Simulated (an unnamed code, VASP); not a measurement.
## AlN: VASP beside the unnamed code

Aim: how closely do two programs agree when they are given the same cell, functional and k mesh? The cell comes out of the VASP series on this material, whose earlier steps may have relaxed, scaled or displaced it; both programs get it as it stands.

Calculated with the unnamed code; plane waves, with VASP 6.6.1 beside it; relaxation of cell and atoms at r2SCAN and elastic constants at r2SCAN.

### Step 1. Set-up

Symmetry: P6_3mc, No. 186, hexagonal system. Conventional cell: a = 3.105 Å, b = 3.105 Å, c = 4.976 Å, α = 90.00°, β = 90.00°, γ = 120.00°. Nearest to Al lie 4 N at 1.89 to 1.90 Å. N has 4 Al at 1.89 to 1.90 Å nearest. Farther neighbours and most contacts between anions are not listed.

### Step 2. VASP: relaxation of cell and atoms, r2SCAN

The relaxed volume is the usual yardstick between codes: its relative difference is about their pressure difference at one cell divided by the bulk modulus.

Lines of VASP's logs that name or quote its potential files are left out.

INCAR reads:

```
SYSTEM = AlN
PREC = Accurate
ENCUT = 520
EDIFF = 1E-06
NELM = 100
ISMEAR = 0
SIGMA = 0.03
LREAL = .FALSE.
ALGO = Normal
METAGGA = R2SCAN
LASPH = .TRUE.
NBANDS = 14
LORBIT = 11
LWAVE = .FALSE.
LCHARG = .FALSE.
KPAR = 8
IBRION = 2
NSW = 50
ISIF = 3
EDIFFG = -0.006
```

POSCAR reads:

```
AlN
1.0
    3.1054819656      0.0000000000      0.0000000000
   -1.5527409828      2.6894262733      0.0000000000
    0.0000000000      0.0000000000      4.9758523571
Al N
2 2
Direct
    0.6666666667      0.3333333333      0.5016745879
    0.3333333333      0.6666666667      0.0016745879
    0.6666666667      0.3333333333      0.8833254121
    0.3333333333      0.6666666667      0.3833254121
```

KPOINTS reads:

```
Automatic mesh
0
Gamma
8 8 4
0 0 0
```

Potentials, in the order of the species: Al and N (PBE family, release 64).

Started as:

```
$ mpirun -np 8 vasp_std
```

Numbers of over 12 decimals in the logs are rounded to 6 here.

What it wrote:

```text
[banner, memory and clock lines left out]
running    8 mpi-ranks, on    1 nodes
 distrk:  each k-point on    1 cores,    8 groups
 distr:  one band on    1 cores,    1 groups

 POSCAR found type information on POSCAR AlN
 POSCAR found :  2 types and       4 ions
|                                                                             |
|           W    W    AA    RRRRR   N    N  II  N    N   GGGG   !!!           |
|           W    W   A  A   R    R  NN   N  II  NN   N  G    G  !!!           |
|           W    W  A    A  R    R  N N  N  II  N N  N  G       !!!           |
|           W WW W  AAAAAA  RRRRR   N  N N  II  N  N N  G  GGG   !            |
|           WW  WW  A    A  R   R   N   NN  II  N   NN  G    G                |
|           W    W  A    A  R    R  N    N  II  N    N   GGGG   !!!           |
|                                                                             |
|     For optimal performance we recommend to set                             |
|       NCORE = 2 up to number-of-cores-per-socket                            |
|     NCORE specifies how many cores store one orbital (NPAR=cpu/NCORE).      |
|     This setting can greatly improve the performance of VASP for DFT.       |
|     The default, NCORE=1 might be grossly inefficient on modern             |
|     multi-core architectures or massively parallel machines. Do your        |
|     Unfortunately you need to use the default for GW and RPA                |
|     calculations (for HF NCORE is supported but not extensively tested      |
|     yet).                                                                   |
|                                                                             |

|                                                                             |
|               ----> ADVICE to this user running VASP <----                  |
|                                                                             |
|     You enforced a specific xc type in the INCAR file but a different       |
|     [... a line on the potential file left out ...]
|     I HOPE YOU KNOW WHAT YOU ARE DOING!                                     |
|                                                                             |

 LDA part: xc-table for (None), standard interpolation
 POSCAR, INCAR and KPOINTS ok, starting setup
 FFT: planning ... GRIDC
 FFT: planning ... GRID_SOFT
 FFT: planning ... GRID
 WAVECAR not read
 entering main loop
       N       E                     dE             d eps       ncg     rms          rms(c)
DAV:   1     0.356468005930E+02    0.35647E+02   -0.76330E+03   840   0.105E+03
DAV:   2    -0.430961613460E+02   -0.78743E+02   -0.71958E+02  1130   0.212E+02
DAV:   3    -0.470900468369E+02   -0.39939E+01   -0.39719E+01  1134   0.500E+01
DAV:   4    -0.471197491848E+02   -0.29702E-01   -0.29700E-01   960   0.491E+00
DAV:   5    -0.471201426758E+02   -0.39349E-03   -0.39347E-03  1122   0.576E-01    0.126E+01
DAV:   6    -0.381424858230E+02    0.89777E+01   -0.10047E+01  1020   0.233E+01    0.520E+00
DAV:   7    -0.384142615306E+02   -0.27178E+00   -0.13152E+00  1056   0.811E+00    0.337E+00
DAV:   8    -0.384657118267E+02   -0.51450E-01   -0.89241E-02   906   0.317E+00    0.863E-01
DAV:   9    -0.384558211149E+02    0.98907E-02   -0.27269E-02  1026   0.134E+00    0.229E-01
DAV:  10    -0.384563233542E+02   -0.50224E-03   -0.28446E-03  1014   0.388E-01    0.109E-01
DAV:  11    -0.384562389266E+02    0.84428E-04   -0.17276E-04  1092   0.112E-01    0.263E-02
DAV:  12    -0.384562396862E+02   -0.75963E-06   -0.84668E-06  1050   0.236E-02
   1 F= -.38456240E+02 E0= -.38456240E+02  d E =-.384562E+02
 curvature:   0.00 expect dE= 0.000E+00 dE for cont linesearch  0.000E+00
 trial: gam= 0.00000 g(F)=  0.108E-06 g(S)=  0.896E-04 ort = 0.000E+00 (trialstep = 0.100E+01)
 search vector abs. value=  0.897E-04
 bond charge predicted
       N       E                     dE             d eps       ncg     rms          rms(c)
DAV:   1    -0.384563244297E+02   -0.85503E-04   -0.25213E-03  1032   0.444E-01    0.762E-02
DAV:   2    -0.384561969940E+02    0.12744E-03   -0.32715E-04  1056   0.143E-01    0.224E-02
DAV:   3    -0.384561868032E+02    0.10191E-04   -0.27621E-05   978   0.410E-02    0.851E-03
DAV:   4    -0.384561815173E+02    0.52859E-05   -0.75488E-07   720   0.838E-03    0.326E-03
DAV:   5    -0.384561791792E+02    0.23380E-05   -0.83709E-08   540   0.357E-03    0.679E-04
DAV:   6    -0.384561790247E+02    0.15450E-06   -0.23044E-08   546   0.129E-03
   2 F= -.38456179E+02 E0= -.38456179E+02  d E =0.606615E-04
 trial-energy change:    0.000061  1 .order    0.000019   -0.000090    0.000128
 step:   0.2175(harm=  0.4120)  dis= 0.00001  next Energy=   -38.456249 (dE=-0.933E-05)
 bond charge predicted
       N       E                     dE             d eps       ncg     rms          rms(c)
DAV:   1    -0.384563040600E+02   -0.12488E-03   -0.16840E-03  1002   0.359E-01    0.612E-02
DAV:   2    -0.384562242192E+02    0.79841E-04   -0.21306E-04  1044   0.116E-01    0.181E-02
DAV:   3    -0.384562315044E+02   -0.72852E-05   -0.17524E-05   960   0.327E-02    0.698E-03
DAV:   4    -0.384562349720E+02   -0.34676E-05   -0.48939E-07   582   0.669E-03    0.264E-03
DAV:   5    -0.384562366100E+02   -0.16380E-05   -0.52283E-08   498   0.286E-03    0.540E-04
DAV:   6    -0.384562367331E+02   -0.12308E-06   -0.14832E-08   480   0.103E-03
   3 F= -.38456237E+02 E0= -.38456237E+02  d E =0.295311E-05
 curvature:  -0.18 expect dE=-0.507E-06 dE for cont linesearch -0.501E-06
 trial: gam=-0.14367 g(F)=  0.568E-07 g(S)=  0.271E-05 ort = 0.157E-04 (trialstep = 0.843E+00)
 search vector abs. value=  0.119E-06
 reached required accuracy - stopping structural energy minimisation
```

Hardware: 8 MPI ranks of Intel Xeon 6975P-C (Granite Rapids), shared host.

OUTCAR, selected parts (step 2):

```text
ion  position               nearest neighbor table
   1  0.667  0.333  0.502-   4 1.89   4 1.89   4 1.89   3 1.90   2 3.07   2 3.07   2 3.07   2 3.07
                             2 3.07   2 3.07
   2  0.333  0.667  0.002-   3 1.89   3 1.89   3 1.89   4 1.90   1 3.07   1 3.07   1 3.07   1 3.07
                             1 3.07   1 3.07
   3  0.667  0.333  0.883-   2 1.89   2 1.89   2 1.89   1 1.90
   4  0.333  0.667  0.383-   1 1.89   1 1.89   1 1.89   2 1.90

  LATTYP: Found a hexagonal cell.
 ALAT       =     3.1054819656
 C/A-ratio  =     1.6022802297

 Subroutine GETGRP returns: Found 12 space group operations
 (whereof  6 operations were pure point group operations)

The static configuration has the point symmetry C_3v.
 The point group associated with its full space group is C_6v.

 Found     30 irreducible k-points:

   k-points           NKPTS =     30   k-points in BZ     NKDIM =     30   number of bands    NBANDS=     14

   dimension x,y,z NGX =    24 NGY =   24 NGZ =   40
   dimension x,y,z NGXF=    48 NGYF=   48 NGZF=   80

   ENCUT  =  520.0 eV  38.22 Ry    6.18 a.u.   5.77  5.77  9.25*2*pi/ulx,y,z

   NELECT =      16.0000    total number of electrons

 k-points in reciprocal lattice and weights: Automatic mesh
   0.00000000  0.00000000  0.00000000       0.004
   0.12500000  0.00000000  0.00000000       0.023
   0.25000000  0.00000000  0.00000000       0.023
   0.37500000  0.00000000  0.00000000       0.023
   0.50000000  0.00000000  0.00000000       0.012
   0.12500000  0.12500000  0.00000000       0.023
   0.25000000  0.12500000  0.00000000       0.047
   0.37500000  0.12500000  0.00000000       0.047
   0.25000000  0.25000000  0.00000000       0.023
[...]
0.25000000  0.25000000  0.50000000       0.023
   0.37500000  0.25000000  0.50000000       0.023

 average (electrostatic) potential at core
       1 -74.4965       2 -74.4965       3 -62.7102       4 -62.7102

 E-fermi :   6.1123

 k-point     1 :       0.0000    0.0000    0.0000
  band No.  band energies     occupation
    ...
      4       5.0483      2.00000
      5       5.0483      2.00000
      6       5.7099      2.00000
      7       5.7099      2.00000
      8       5.9358      2.00000
      9      10.8707      0.00000
     10      13.4890      0.00000
     11      17.5667      0.00000
     12      17.9905      0.00000
     13      17.9905      0.00000
    ...

 k-point     2 :       0.1250    0.0000    0.0000
  band No.  band energies     occupation
    ...
      4       4.1817      2.00000
      5       4.8008      2.00000
      6       4.8969      2.00000
      7       5.6726      2.00000
      8       5.8431      2.00000
      9      11.7021      0.00000
     10      14.2354      0.00000
     11      16.6110      0.00000
     12      16.9169      0.00000
     13      18.5921      0.00000
    ...

 k-point     3 :       0.2500    0.0000    0.0000
  band No.  band energies     occupation
    ...
      4       2.4407      2.00000
      5       3.4453      2.00000
      6       4.3263      2.00000
      7       5.4932      2.00000
      8       5.5065      2.00000
      9      12.8891      0.00000
     10      14.3451      0.00000
     11      14.8476      0.00000
     12      16.9755      0.00000
     13      18.4501      0.00000
    ...

  Total       -0.0089663     -0.0089663     -0.0079909      0.0000000      0.0000000      0.0000000
  in kB       -0.3458104     -0.3458104     -0.3081914      0.0000000      0.0000000      0.0000000
  external PRESSURE =      -0.3332707 kB  Pullay stress =       0.0000000 kB

  energy-cutoff  :      520.00
  volume of cell :       41.54
      direct lattice vectors                 reciprocal lattice vectors
     3.105066772  0.000000000  0.000000000     0.322054266  0.185938117 -0.000000000
    -1.552533386  2.689066705  0.000000000     0.000000000  0.371876234  0.000000000
     0.000000000 -0.000000000  4.975235172     0.000000000  0.000000000  0.200995524

 POSITION                                       TOTAL-FORCE (eV/Angst)
 -----------------------------------------------------------------------------------
      1.55253      0.89636      2.49596        -0.000000      0.000000      0.000543
     -0.00000      1.79271      0.00834         0.000000     -0.000000      0.000543
      1.55253      0.89636      4.39474        -0.000000     -0.000000     -0.000543
     -0.00000      1.79271      1.90713        -0.000000      0.000000     -0.000543
 -----------------------------------------------------------------------------------
    total drift:                               -0.000000      0.000000      0.000251

  FREE ENERGIE OF THE ION-ELECTRON SYSTEM (eV)
  ---------------------------------------------------
  free  energy   TOTEN  =       -38.4562367331 eV

  energy  without entropy=      -38.4562367331  energy(sigma->0) =      -38.45623673

 reached required accuracy - stopping structural energy minimisation

 total charge
# of ion       s       p       d       tot
------------------------------------------
    1        0.368   0.451   0.000   0.818
    2        0.368   0.451   0.000   0.818
    3        1.230   2.675   0.000   3.905
    4        1.230   2.675   0.000   3.905
--------------------------------------------------
tot          3.196   6.250   0.000   9.447

[... 3 further parts left out ...]
```

CONTCAR:

```
AlN
   1.00000000000000
     3.1050667723768317    0.0000000000000000    0.0000000000000000
    -1.5525333861884159    2.6890667054212187    0.0000000000000000
     0.0000000000000000   -0.0000000000000000    4.9752351721455019
  Al              N
     2     2
Direct
     0.6666666667000030    0.3333333332999970    0.5016761643874273
     0.3333333332999970    0.6666666667000030    0.0016761643874273
     0.6666666667000030    0.3333333332999970    0.8833238356125707
     0.3333333332999970    0.6666666667000030    0.3833238356125707
```

### Step 3. The unnamed code: relaxation of cell and atoms, r2SCAN

The unnamed code runs on its default PAW (the set named soft_2) files.

The same cell, functional, mesh and smearing now go to the unnamed code, which takes its cutoff from its data sets.

input.yaml reads:

```yaml
crystal:
  lattice:
    - [3.1054819656, 0.0, 0.0]
    - [-1.5527409828, 2.6894262733, 0.0]
    - [0.0, 0.0, 4.9758523571]
  atoms:
    - { symbol: Al, position: [0.6666666667, 0.3333333333, 0.5016745879] }
    - { symbol: Al, position: [0.3333333333, 0.6666666667, 0.0016745879] }
    - { symbol: "N", position: [0.6666666667, 0.3333333333, 0.8833254121] }
    - { symbol: "N", position: [0.3333333333, 0.6666666667, 0.3833254121] }
hamiltonian:
  xc: r2scan
  pseudopotentials: { kind: paw }
kpoints:
  mp_grid: { grid: [8, 8, 4] }
scf:
  occupations: { method: gaussian, width: 0.03 }
relax:
  f_tol: 0.01
  max_steps: 60
  cell: { stress_tol: 0.05 }
output:
  forces: true
  stress: true
```

Started as:

```
$ dft run input.yaml --threads 4 --pin off --max-ram 9216MiB --backend cpu --events-out ev --progress --plain --runs-dir out
```

What it wrote:

```text
Engine: dft, aarch64-unknown-linux-gnu
Pseudopotentials: kind: paw
Pseudopotential: Al, paw, valence charge 3, recommended cutoff 500 eV (meta_gga), Al.paw
Pseudopotential: N, paw, valence charge 5, recommended cutoff 500 eV (meta_gga), N.paw
Functional definition: r2SCAN
  parameter k0 = 0.174
  parameter k1 = 0.065
  parameter a1 = 4.9479
  exchange = r2scan_x(k0 = k0, k1 = k1, a1 = a1)
  correlation = r2scan_c
Crystal: 4 atoms, lattice volume = 41.558 Å³
Basis set: ecut = 500 eV, 1087 PW (Γ), exchange–correlation on 96×96×160 points (64 copies of the dense FFT grid, shifted against one another)
Bands: 12, of which v1, the nominal top of the filled ones, is band 8 counted from 1 (7 counted from 0)
Symmetry: 12 space group operations
Space group: P63mc (ITA 186), of the structure as read, at distance tolerance 3.5e-5 Å
k-points: 30 of 256 (time reversal used)
Non-local potential: Al, projectors of the file, l = 0: 2, l = 1: 2, l = 2: 1
Non-local potential: N, projectors of the file, l = 0: 2, l = 1: 2, l = 2: 1
PAW form: soft (Blöchl's): semilocal exchange-correlation on the pseudo side does not see the compensation charge
PAW frozen core: Al, regenerated for the run's functional (the file was generated under x = pbe(κ = 0.804, μ = 0.219515), c = pbe(β = 0.066725))
PAW frozen core: N, regenerated for the run's functional (the file was generated under x = pbe(κ = 0.804, μ = 0.219515), c = pbe(β = 0.066725))
PAW one-centre angular grid: Al, 302 points (default); XC on 160 Gauss nodes
PAW one-centre angular grid: N, 302 points (default); XC on 160 Gauss nodes
Initial density: superposition of atomic densities (neutral atoms: chi_scale 0, normalization atom), corrected by the library's trained network
Initial wavefunctions: pseudopotential atomic-orbital guess
Functional: x = r2scan, c = r2scan; τ floored in thin density (d = 2e-4 eV/Å³)
SCF iter   1: F=—  HF=-1856.827671 eV  |F-HF|=—  |Δ(HF+E_count)|=         —  Δρ=6.55e-3  dr2=1.75e-2  dr2_τ=3.15e-1  ethr=1.77e-3  ⟨swp⟩=6.2  Hψ=2414  notcnv=0
preconditioner: auto → none  [insulator: Δε(μ)=4.793 eV  Ē_g=14.242 eV  σ=0.030 eV  W_gap=1.00  n_scr=2 (ndim 8)  ℏωp=23.0 eV  f_vac=0.000  D(μ)=0.00/eV (n_scr^D=0)  ε∞_Penn≈3.6]
SCF iter   2: F=—  HF=-1856.970636 eV  |F-HF|=—  |Δ(HF+E_count)|=   1.43e-1  Δρ=4.51e-3  dr2=3.81e-3  dr2_τ=2.92e-4  ethr=1.09e-4  ⟨swp⟩=3.0  Hψ=1070  notcnv=0
SCF iter   3: F=—  HF=-1856.970308 eV  |F-HF|=—  |Δ(HF+E_count)|=   3.28e-4  Δρ=6.64e-4  dr2=1.35e-4  dr2_τ=5.83e-5  ethr=2.38e-5  ⟨swp⟩=2.0  Hψ=480  notcnv=0
SCF iter   4: F=—  HF=-1856.970296 eV  |F-HF|=—  |Δ(HF+E_count)|=   1.24e-5  Δρ=1.86e-4  dr2=1.51e-5  dr2_τ=8.86e-7  ethr=8.42e-7  ⟨swp⟩=2.1  Hψ=565  notcnv=0
SCF iter   5: F=—  HF=-1856.970293 eV  |F-HF|=—  |Δ(HF+E_count)|=   2.60e-6  Δρ=4.73e-5  dr2=1.09e-6  dr2_τ=1.08e-7  ethr=9.45e-8  ⟨swp⟩=2.0  Hψ=588  notcnv=0
SCF iter   6: F=—  HF=-1856.970293 eV  |F-HF|=—  |Δ(HF+E_count)|=   1.87e-8  Δρ=2.25e-5  dr2=2.49e-7  dr2_τ=4.68e-9  ethr=6.25e-10  ⟨swp⟩=4.0  Hψ=1198  notcnv=0
SCF iter   7: F=-1856.970293 eV  HF=-1856.970293 eV  |F-HF|=1.02e-8  |Δ(HF+E_count)|=   2.62e-8  Δρ=6.23e-6  dr2=1.90e-8  dr2_τ=4.22e-10  ethr=6.25e-10  ⟨swp⟩=4.0  Hψ=1141  notcnv=0
SCF 1 converged in 7 iterations: F = -1856.970293 eV  dr2 = 1.90e-8
  greatest PAW one-centre occupation: 0.794 electrons in one spin orbital (limit 2), on the N atom at site 2 (counted from 0), in its partial waves of l = 0
relax step   1: F+E_penalty+E_count = -1856.97029317 eV  Δ(F+E_penalty+E_count) = +0.000e0 eV  max|allowed force component| = 3.253e-4 eV/Å  Δτ_max = 0.0000 Å  P = +0.280 GPa  Ω = 41.558 Å³  (7 SCF iters, dr2 threshold 1.00e-7 eV, accepted)
[...]
relax step   2: F+E_penalty+E_count = -1856.97032355 eV  Δ(F+E_penalty+E_count) = -3.037e-5 eV  max|allowed force component| = 3.846e-4 eV/Å  Δτ_max = 0.0000 Å  P = +0.137 GPa  Ω = 41.587 Å³  energy of the carried Pulay correction = -6.902e-6 eV  (3 SCF iters, dr2 threshold 2.04e-7 eV, accepted)
[...]
relax step   3: F+E_penalty+E_count = -1856.97032852 eV  Δ(F+E_penalty+E_count) = -4.971e-6 eV  max|allowed force component| = 1.647e-4 eV/Å  Δτ_max = 0.0000 Å  P = -0.001 GPa  Ω = 41.614 Å³  energy of the carried Pulay correction = -1.349e-5 eV  (4 SCF iters, dr2 threshold 4.77e-8 eV, accepted)
[...]
relax step   4: F+E_penalty+E_count = -1856.97034510 eV  Δ(F+E_penalty+E_count) = -1.658e-5 eV  max|allowed force component| = 1.693e-4 eV/Å  Δτ_max = 0.0000 Å  P = -0.001 GPa  Ω = 41.614 Å³  stress off target by 1.94e-3 GPa  SCF on the basis re-selected at this cell (its energy is not comparable with the rows above)  (4 SCF iters)
basis re-selected at this cell: Δ(F+E_penalty+E_count) = -1.658e-5 eV, ΔP = -0.000 GPa vs the last step (what re-selecting the basis moved, of the pressure what is left beyond the Pulay correction that the steps carried, after the strain that the cell walked since its last selection, with what the two solves' SCF thresholds leave and, on support functions, any second-order correction that the steps lacked; it is no m [...]
SCF converged after 4 iterations
Free energy (F): -1856.970345 eV
Harris-Foulkes:  -1856.970345 eV  (|F-HF|=1.96e-11)
Internal energy: -1856.970345 eV  (E = F + TS)
E sigma→0 (E₀):  -1856.970345 eV
Fermi energy:    9.368565 eV
--- Per-component energies (eV) ---
  E_band       = 23.145449
  E_kinetic    = 321.366387
  E_local      = -448.703353  (includes V_loc(G=0)·N_el)
  E_nonlocal   = 108.521920
  E_hartree    = 157.352072
  E_xc         = -197.824093
  E_vxc        = -238.488680  (∫ρ·V_xc dr)
  E_paw        = -1204.935633  (= ΣΔE_a)
  E_vpaw       = -47.058056  (= ΣTr[D̂ρ^β])
  E_aug_tail   = 0.000038  (compensation charges beyond the density's cutoff)
  E_vtau       = 12.803054  (kinetic-family band-sum trace: ∫τ·v_τ [+ j·A + Jᵃ·Aᵃ] dr)
  E_ewald      = -592.568338
  E_core_change = -0.179345  (= ΣΔE_core)
  E_smearing   = -0.000000  (= −TS)
  E_closure    = 0.000000  (closes the sum)
  Σ components = -1856.970345   (vs F -1856.970345, Δ=0.00e0)
--- Forces (eV/Å), atoms counted from 1 ---
  atom   1  Al    -0.00000000     0.00000000     0.00026294
  atom   2  Al     0.00000000    -0.00000000     0.00026294
  atom   3  N     -0.00000000    -0.00000000    -0.00007567
  atom   4  N      0.00000000     0.00000000    -0.00007567
  max |Σ_I F_I| component: 3.75e-4 eV/Å
--- Stress (GPa, compression-positive) ---
       -0.000717       0.000000      -0.000000
        0.000000      -0.000717       0.000000
        0.000000       0.000000      -0.001939
  P = ⅓ Tr σ = -0.0011 GPa (-0.011 kbar)
--- Relaxed structure (3 steps of the walk, 3 accepted, 1 SCFs on fresh bases) ---
  F+E_penalty+E_count = -1856.97034510 eV   max|allowed force component| = 1.693e-4 eV/Å   (the final SCF, on the basis selected at the relaxed cell)
  cell:  # Å, volume = 41.6139 Å³
    - [3.106746, 0.0, 0.0]
    - [-1.553373, 2.690521, 0]
    - [0.0, 0, 4.978472]
  atoms:
    - { symbol: Al, position: [0.666667, 0.333333, 0.501691] }
    - { symbol: Al, position: [0.333333, 0.666667, 0.00169081] }
    - { symbol: N, position: [0.666667, 0.333333, 0.883309] }
    - { symbol: N, position: [0.333333, 0.666667, 0.383309] }
```

It took 3.7 s on 4 threads of Arm Neoverse V1, shared host; peak memory 0.42 GiB.

(Continued in part 2 of 2.)

[Lines on the potential files, build, host, timing and source positions are cut from VASP's logs without a mark.]

[Logs are printed without paths, hosts, clocks, repeated set-up lines and the standing remarks that a program may print on its own settings, such as how far it seeks lower states.]

[Hosts, paths, dates, database ids (printed as entryN), source tags and the programs' standing remarks are cut or masked in the printed files.]
